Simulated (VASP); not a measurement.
# AlOs (Pm-3m) in VASP: notebook

The runs below take AlOs through relaxation of cell and atoms, with PBEsol.

Program: VASP 6.6.1. These are calculated values, not measurements. Logs are shortened: lines on timing, memory, paths and dates and some standing lists are left out, and cuts for length are marked.

## 1. The cell of the first run

The structure is cubic, space group Pm-3m (No. 221). The conventional cell has a = 2.993 Å, b = 2.993 Å, c = 2.993 Å, α = 90.00°, β = 90.00°, γ = 90.00°. Within 3.4 Å of Al (site symmetry m-3m) lie 8 Os at 2.59 Å and 6 Al at 2.99 Å. Within 3.4 Å of Os (site symmetry m-3m) lie 8 Al at 2.59 Å and 6 Os at 2.99 Å.

## 2. Relaxation of cell and atoms, PBEsol, target pressure 7 GPa, at which the enthalpy is minimised

INCAR

```
  ALGO = Normal
  EDIFF = 1E-6
  EDIFFG = -0.002
  ENCUT = 600
  GGA = PS
  IBRION = 2
  ISIF = 3
  ISMEAR = -1
  LASPH = True
  LCHARG = False
  LREAL = False
  LWAVE = False
  NELM = 100
  NSW = 100
  PREC = Accurate
  PSTRESS = 70.0
  SIGMA = 0.08
```

KPOINTS

```
k-points
0
Gamma
  16 16 16
```

POSCAR

```
AlOs
1.0
    2.9933022622      0.0000000000      0.0000000000
    0.0000000000      2.9933022622      0.0000000000
    0.0000000000      0.0000000000      2.9933022622
Al Os
1 1
Direct
    0.0000000000      0.0000000000      0.0000000000
    0.5000000000      0.5000000000      0.5000000000
```

Potentials or basis: VASP PAW PBE potentials, release 64 (Al, Os).

Launch:

```
$ cat potpaw_PBE.64/Al/POTCAR potpaw_PBE.64/Os/POTCAR > POTCAR
$ mpirun -np 1 vasp_std > vasp.out
```

OUTCAR:

```text
EDIFF = 1E-6
   EDIFFG = -0.002
   ENCUT = 600
   GGA = PS
   IBRION = 2
   ISIF = 3
   ISMEAR = -1
   LASPH = True
   LREAL = False
   NELM = 100
   NSW = 100
   PREC = Accurate
   PSTRESS = 70.0

 ion  position               nearest neighbor table
   1  0.000  0.000  0.000-   2 2.59   2 2.59   2 2.59   2 2.59   2 2.59   2 2.59   2 2.59   2 2.59

   2  0.500  0.500  0.500-   1 2.59   1 2.59   1 2.59   1 2.59   1 2.59   1 2.59   1 2.59   1 2.59

  LATTYP: Found a simple cubic cell.
 ALAT       =     2.9933022622

  Lattice vectors:

 A1 = (   2.9933022622,   0.0000000000,   0.0000000000)
 A2 = (   0.0000000000,   2.9933022622,   0.0000000000)
 A3 = (   0.0000000000,   0.0000000000,   2.9933022622)

Analysis of symmetry for initial positions (statically):
=====================================================================
 Subroutine PRICEL returns:
 Original cell was already a primitive cell.

 Routine SETGRP: Setting up the symmetry group for a
 simple cubic supercell.

 Subroutine GETGRP returns: Found 48 space group operations
 (whereof 48 operations were pure point group operations)
 out of a pool of 48 trial point group operations.

The static configuration has the point symmetry O_h .

Analysis of symmetry for dynamics (positions and initial velocities):
=====================================================================
 Subroutine PRICEL returns:
 Original cell was already a primitive cell.

 Routine SETGRP: Setting up the symmetry group for a
 simple cubic supercell.

 Subroutine GETGRP returns: Found 48 space group operations
 (whereof 48 operations were pure point group operations)
 out of a pool of 48 trial point group operations.

The dynamic configuration has the point symmetry O_h .

 Subroutine INISYM returns: Found 48 space group operations
 (whereof 48 operations are pure point group operations),
 and found     1 'primitive' translations

----------------------------------------------------------------------------------------

                                     Primitive cell

  volume of cell :      26.8196

  direct lattice vectors                    reciprocal lattice vectors
     2.993302262  0.000000000  0.000000000     0.334079192  0.000000000  0.000000000
     0.000000000  2.993302262  0.000000000     0.000000000  0.334079192  0.000000000
     0.000000000  0.000000000  2.993302262     0.000000000  0.000000000  0.334079192

  length of vectors
     2.993302262  2.993302262  2.993302262     0.334079192  0.334079192  0.334079192

  position of ions in fractional coordinates (direct lattice)
     0.000000000  0.000000000  0.000000000
     0.500000000  0.500000000  0.500000000

  ion indices of the primitive-cell ions
   primitive index   ion index
                 1           1
                 2           2

----------------------------------------------------------------------------------------

 KPOINTS: k-points

Automatic generation of k-mesh.
 Grid dimensions read from file:
 generate k-points for:   16   16   16

 Generating k-lattice:

  Cartesian coordinates                     Fractional coordinates (reciprocal lattice)
     0.020879949  0.000000000  0.000000000     0.062500000  0.000000000  0.000000000
     0.000000000  0.020879949  0.000000000     0.000000000  0.062500000  0.000000000
     0.000000000  0.000000000  0.020879949     0.000000000  0.000000000  0.062500000

  Length of vectors
     0.020879949  0.020879949  0.020879949

  Shift w.r.t. Gamma in fractional coordinates (k-lattice)
     0.000000000  0.000000000  0.000000000

 Subroutine IBZKPT returns following result:
 ===========================================

 Found    165 irreducible k-points:

 Following reciprocal coordinates:
            Coordinates               Weight
  0.000000  0.000000  0.000000      1.000000
  0.062500  0.000000  0.000000      6.000000
  0.125000  0.000000  0.000000      6.000000
  0.187500  0.000000  0.000000      6.000000
  0.250000  0.000000  0.000000      6.000000
  0.312500  0.000000  0.000000      6.000000
[... 16 lines left out ...]
  0.437500  0.125000  0.000000     24.000000
  0.500000  0.125000  0.000000     12.000000
 [... further k-points ...]
   k-points           NKPTS =    165   k-points in BZ     NKDIM =    165   number of bands    NBANDS=      9
   number of dos      NEDOS =    301   number of ions     NIONS =      2
   total plane-waves  NPLWV =  13824
   dimension x,y,z NGX =    24 NGY =   24 NGZ =   24
   dimension x,y,z NGXF=    48 NGYF=   48 NGZF=   48
   ions per type =               1   1
   NGX,Y,Z   is equivalent  to a cutoff of  13.33, 13.33, 13.33 a.u.
   NGXF,Y,Z  is equivalent  to a cutoff of  26.66, 26.66, 26.66 a.u.
 SYSTEM =  unknown system
   PREC   = accura    normal or accurate (medium, high low for compatibility)
   ISTART =      0    job   : 0-new  1-cont  2-samecut
   ICHARG =      2    charge: 1-file 2-atom 10-const
   ISPIN  =      1    spin polarized calculation?
   LNONCOLLINEAR =      F non collinear calculations
   LSORBIT =      F    spin-orbit coupling
   LASPH  =      T    aspherical Exc in radial PAW
   ENCUT  =  600.0 eV  44.10 Ry    6.64 a.u.   5.98  5.98  5.98*2*pi/ulx,y,z
   NELM   =    100;   NELMIN=  2; NELMDL= -5     # of ELM steps
   EDIFF  = 0.1E-05   stopping-criterion for ELM
   LREAL  =      F    real-space projection
   EDIFFG = -.2E-02   stopping-criterion for IOM
   NSW    =    100    number of steps for IOM
   IBRION =      2    ionic relax: 0-MD 1-quasi-New 2-CG
   NFREE  =      1    steps in history (QN), initial steepest desc. (CG)
   ISIF   =      3    stress and relaxation
   ISYM   =      2    0-nonsym 1-usesym 2-fastsym
   POTIM  = 0.5000    time-step for ionic-motion
   TEBEG  =    0.0;   TEEND  =   0.0 temperature during run
   PSTRESS=   70.0 pullay stress
   NELECT =      11.0000    total number of electrons
   NUPDOWN=      -1.0000    fix difference up-down
   EMIN   =  10.00;   EMAX   =-10.00  energy-range for DOS
   EFERMI =   0.00;   METHOD = LEGACY
   ISMEAR =    -1;   SIGMA  =   0.08  broadening in eV -4-tet -1-fermi 0-gaus
   EFERMI_NEDOS =   21; number of points for ismear=-14 and -15
   IALGO  =     38    algorithm
   IMIX   =      4    mixing-type and parameters
     AMIX     =   0.40;   BMIX     =  1.00
     AMIX_MAG =   1.60;   BMIX_MAG =  1.00
  volume/ion in A,a.u.               =      13.41        90.49
  Fermi-wavevector in a.u.,A,eV,Ry     =   1.216340  2.298550 20.129603  1.479484
  Thomas-Fermi vector in A             =   2.351698
   LORBIT       =      0    0 simple, 1 ext, 2 COOP (PROOUT), +10 PAW based schemes
   GGA     = PS    functional components
   LHFCALC =     F    Hartree Fock is set to
   AEXX    =    0.0000 exact exchange contribution
   IVDW    =     0    specifies the selected vdW correction
   LEPSILON=     F    determine dielectric tensor
   LRPA    =     F    only Hartree local field effects (RPA)
 conjugate gradient relaxation of ions
 non-spin polarized calculation
  energy-cutoff  :      600.00
  volume of cell :       26.82
 maximum number of plane-waves:       912
 NGX is ok and might be reduce to    24
   NGX = 11   NGY = 11   NGZ = 11

--------------------------------------- Ionic step        1  -------------------------------------------

 number of electron      11.0000001 magnetization

 Free energy of the ion-electron system (eV)
  ---------------------------------------------------
  ext. energy  EPLUGINS =         0.00000000
  ---------------------------------------------------
  free energy    TOTEN  =       -17.09196210 eV

  energy without entropy =      -17.06326532  energy(sigma->0) =      -17.07761371

------------------------ aborting loop because EDIFF is reached ----------------------------------------

  FORCE on cell =-STRESS in cart. coord.  units (eV):
  Direction    XX          YY          ZZ          XY          YZ          ZX
  --------------------------------------------------------------------------------------
  -------------------------------------------------------------------------------------
  Total        0.0925576      0.0925576      0.0925576      0.0000000     -0.0000000      0.0000000
  in kB        5.5293111      5.5293111      5.5293111      0.0000000     -0.0000000      0.0000000
  external PRESSURE =     -64.4706889 kB  Pullay stress =      70.0000000 kB

 VOLUME and BASIS-vectors are now :
 -----------------------------------------------------------------------------
  energy-cutoff  :      600.00
  volume of cell :       26.82
      direct lattice vectors                 reciprocal lattice vectors
     2.993302262  0.000000000  0.000000000     0.334079192  0.000000000  0.000000000
     0.000000000  2.993302262  0.000000000     0.000000000  0.334079192  0.000000000
     0.000000000  0.000000000  2.993302262     0.000000000  0.000000000  0.334079192
[... 8 lines left out ...]
  FREE ENERGIE OF THE ION-ELECTRON SYSTEM (eV)
  ---------------------------------------------------
  free  energy   TOTEN  =       -17.0919621045 eV

  energy  without entropy=      -17.0632653162  energy(sigma->0) =      -17.07761371

  enthalpy is  TOTEN    =       -15.9202007264 eV   P V=        1.1717613781

--------------------------------------- Ionic step        2  -------------------------------------------

 number of electron      10.9999999 magnetization

 E-fermi :  10.0058     XC(G=0): -13.1369

 val. band max:        9.9873648180   @ k =   0.3750   0.3750   0.3125
 cond. band min:      10.0116630081   @ k =   0.5000   0.4375   0.1250
 fundamental gap:      0.0242981902
 Fermi energy:        10.0058059646

 k-point     1 :       0.0000    0.0000    0.0000
  band No.  band energies     occupation
      1      -1.5829      2.00000
      2       5.2479      2.00000
      3       5.2479      2.00000
      4      10.4815      0.00522
      5      10.4815      0.00522
      6      10.4815      0.00522
      7      15.9875      0.00000
      8      15.9875      0.00000
      9      15.9875      0.00000

 k-point     2 :       0.0625    0.0000    0.0000
  band No.  band energies     occupation
      1      -1.4960      2.00000
      2       5.2808      2.00000
      3       5.2884      2.00000
      4      10.3300      0.03417
      5      10.3300      0.03416
      6      10.4958      0.00437
      7      15.6252      0.00000
      8      16.1906      0.00000
      9      16.1906      0.00000
[... 331 lines left out ...]
  FREE ENERGIE OF THE ION-ELECTRON SYSTEM (eV)
  ---------------------------------------------------
  free  energy   TOTEN  =       -17.0779274699 eV

  energy  without entropy=      -17.0502204565  energy(sigma->0) =      -17.06407396

  enthalpy is  TOTEN    =       -15.9331736422 eV   P V=        1.1447538277

--------------------------------------- Ionic step        4  -------------------------------------------

 number of electron      11.0000002 magnetization

 Free energy of the ion-electron system (eV)
  ---------------------------------------------------
  ext. energy  EPLUGINS =         0.00000000
  ---------------------------------------------------
  free energy    TOTEN  =       -17.07739682 eV

  energy without entropy =      -17.04970864  energy(sigma->0) =      -17.06355273

 E-fermi :   9.2668     XC(G=0): -12.8562

 val. band max:        9.2574894810   @ k =   0.3750   0.3750   0.3125
 cond. band min:       9.2714395694   @ k =   0.5000   0.4375   0.1250
 fundamental gap:      0.0139500884
 Fermi energy:         9.2668043651

 k-point     1 :       0.0000    0.0000    0.0000
  band No.  band energies     occupation
      1      -1.8941      2.00000
      2       4.8844      2.00000
      3       4.8844      2.00000
      4       9.6984      0.00904
      5       9.6984      0.00904
      6       9.6984      0.00904
      7      14.9975      0.00000
      8      14.9975      0.00000
      9      14.9975      0.00000

 k-point     2 :       0.0625    0.0000    0.0000
  band No.  band energies     occupation
      1      -1.8115      2.00000
      2       4.9149      2.00000
      3       4.9190      2.00000
      4       9.5594      0.05032
      5       9.5594      0.05032
      6       9.7114      0.00769
      7      14.6357      0.00000
      8      15.1892      0.00000
      9      15.1892      0.00000
[... 286 lines left out ...]
 POSITION                                       TOTAL-FORCE (eV/Angst)
 -----------------------------------------------------------------------------------
      0.00000      0.00000      0.00000         0.000000      0.000000      0.000000
      1.48483      1.48483      1.48483        -0.000000     -0.000000      0.000000
 -----------------------------------------------------------------------------------
    total drift:                                0.000000     -0.000000     -0.000000

  FREE ENERGIE OF THE ION-ELECTRON SYSTEM (eV)
  ---------------------------------------------------
  free  energy   TOTEN  =       -17.0773968160 eV

  energy  without entropy=      -17.0497086410  energy(sigma->0) =      -17.06355273

  enthalpy is  TOTEN    =       -15.9331788631 eV   P V=        1.1442179529

 reached required accuracy - stopping structural energy minimisation
```

It took 23 s on 1 thread of Intel Xeon 6975P-C (Granite Rapids), shared host; peak memory 0.2 GiB.

Results:

* Free energy: -17.0774 eV
* Relaxed volume: 13.09 Å³/atom
* Relaxed cell: a = 2.970 Å, b = 2.970 Å, c = 2.970 Å, α = 90.00°, β = 90.00°, γ = 90.00°
* Space group after relaxing (to 0.1 Å): Pm-3m (No. 221)
* Energy change on relaxing (the run minimises the enthalpy): +7.3 meV/atom
* Ionic steps: 4
* Pressure after relaxing: 7.0 GPa
* Band gap on the k mesh: zero (an odd number of electrons rules out a gap without spin polarisation)

Step by step:
```tsv
step	energy change (eV)	largest force (eV/Å)	pressure (GPa)	volume (Å³)
1	0.0000	0.0000	0.55	26.82
2	0.1508	0.0000	24.82	24.78
3	0.0140	0.0000	6.88	26.20
4	0.0146	0.0000	7.00	26.19
```

Final structure:
```cif
data_structure
_symmetry_space_group_name_H-M 'P 1'
_symmetry_Int_Tables_number 1
_cell_length_a 2.9697
_cell_length_b 2.9697
_cell_length_c 2.9697
_cell_angle_alpha 90.000
_cell_angle_beta 90.000
_cell_angle_gamma 90.000
_cell_volume 26.19
loop_
_atom_site_label
_atom_site_type_symbol
_atom_site_fract_x
_atom_site_fract_y
_atom_site_fract_z
_atom_site_occupancy
Al1 Al 0.00000 0.00000 0.00000 1
Os1 Os 0.50000 0.50000 0.50000 1
```

Levels at points of the mesh, in eV from the Fermi level:
```csv
k point,band 3,band 4,band 5,band 6,band 7,band 8,band 9
"(0.00, 0.00, 0.00)",-4.38,0.43,0.43,0.43,5.73,5.73,5.73
"(0.50, 0.00, 0.00)",-3.44,-1.91,-1.91,0.79,2.71,7.03,10.67
"(0.50, 0.50, 0.00)",-1.91,-1.91,-1.37,-1.37,2.27,4.61,7.65
"(0.50, 0.50, 0.50)",-5.44,2.40,2.41,2.41,3.55,3.55,3.55
```

Caveat: the cell is relaxed towards a set pressure, so the run minimises the enthalpy, not the energy; the PAW data sets were made with another functional, which shifts forces and pressure a little; spin-orbit coupling is left out, which moves the levels of the heavy elements.

(Continued in part 2 of 2.)
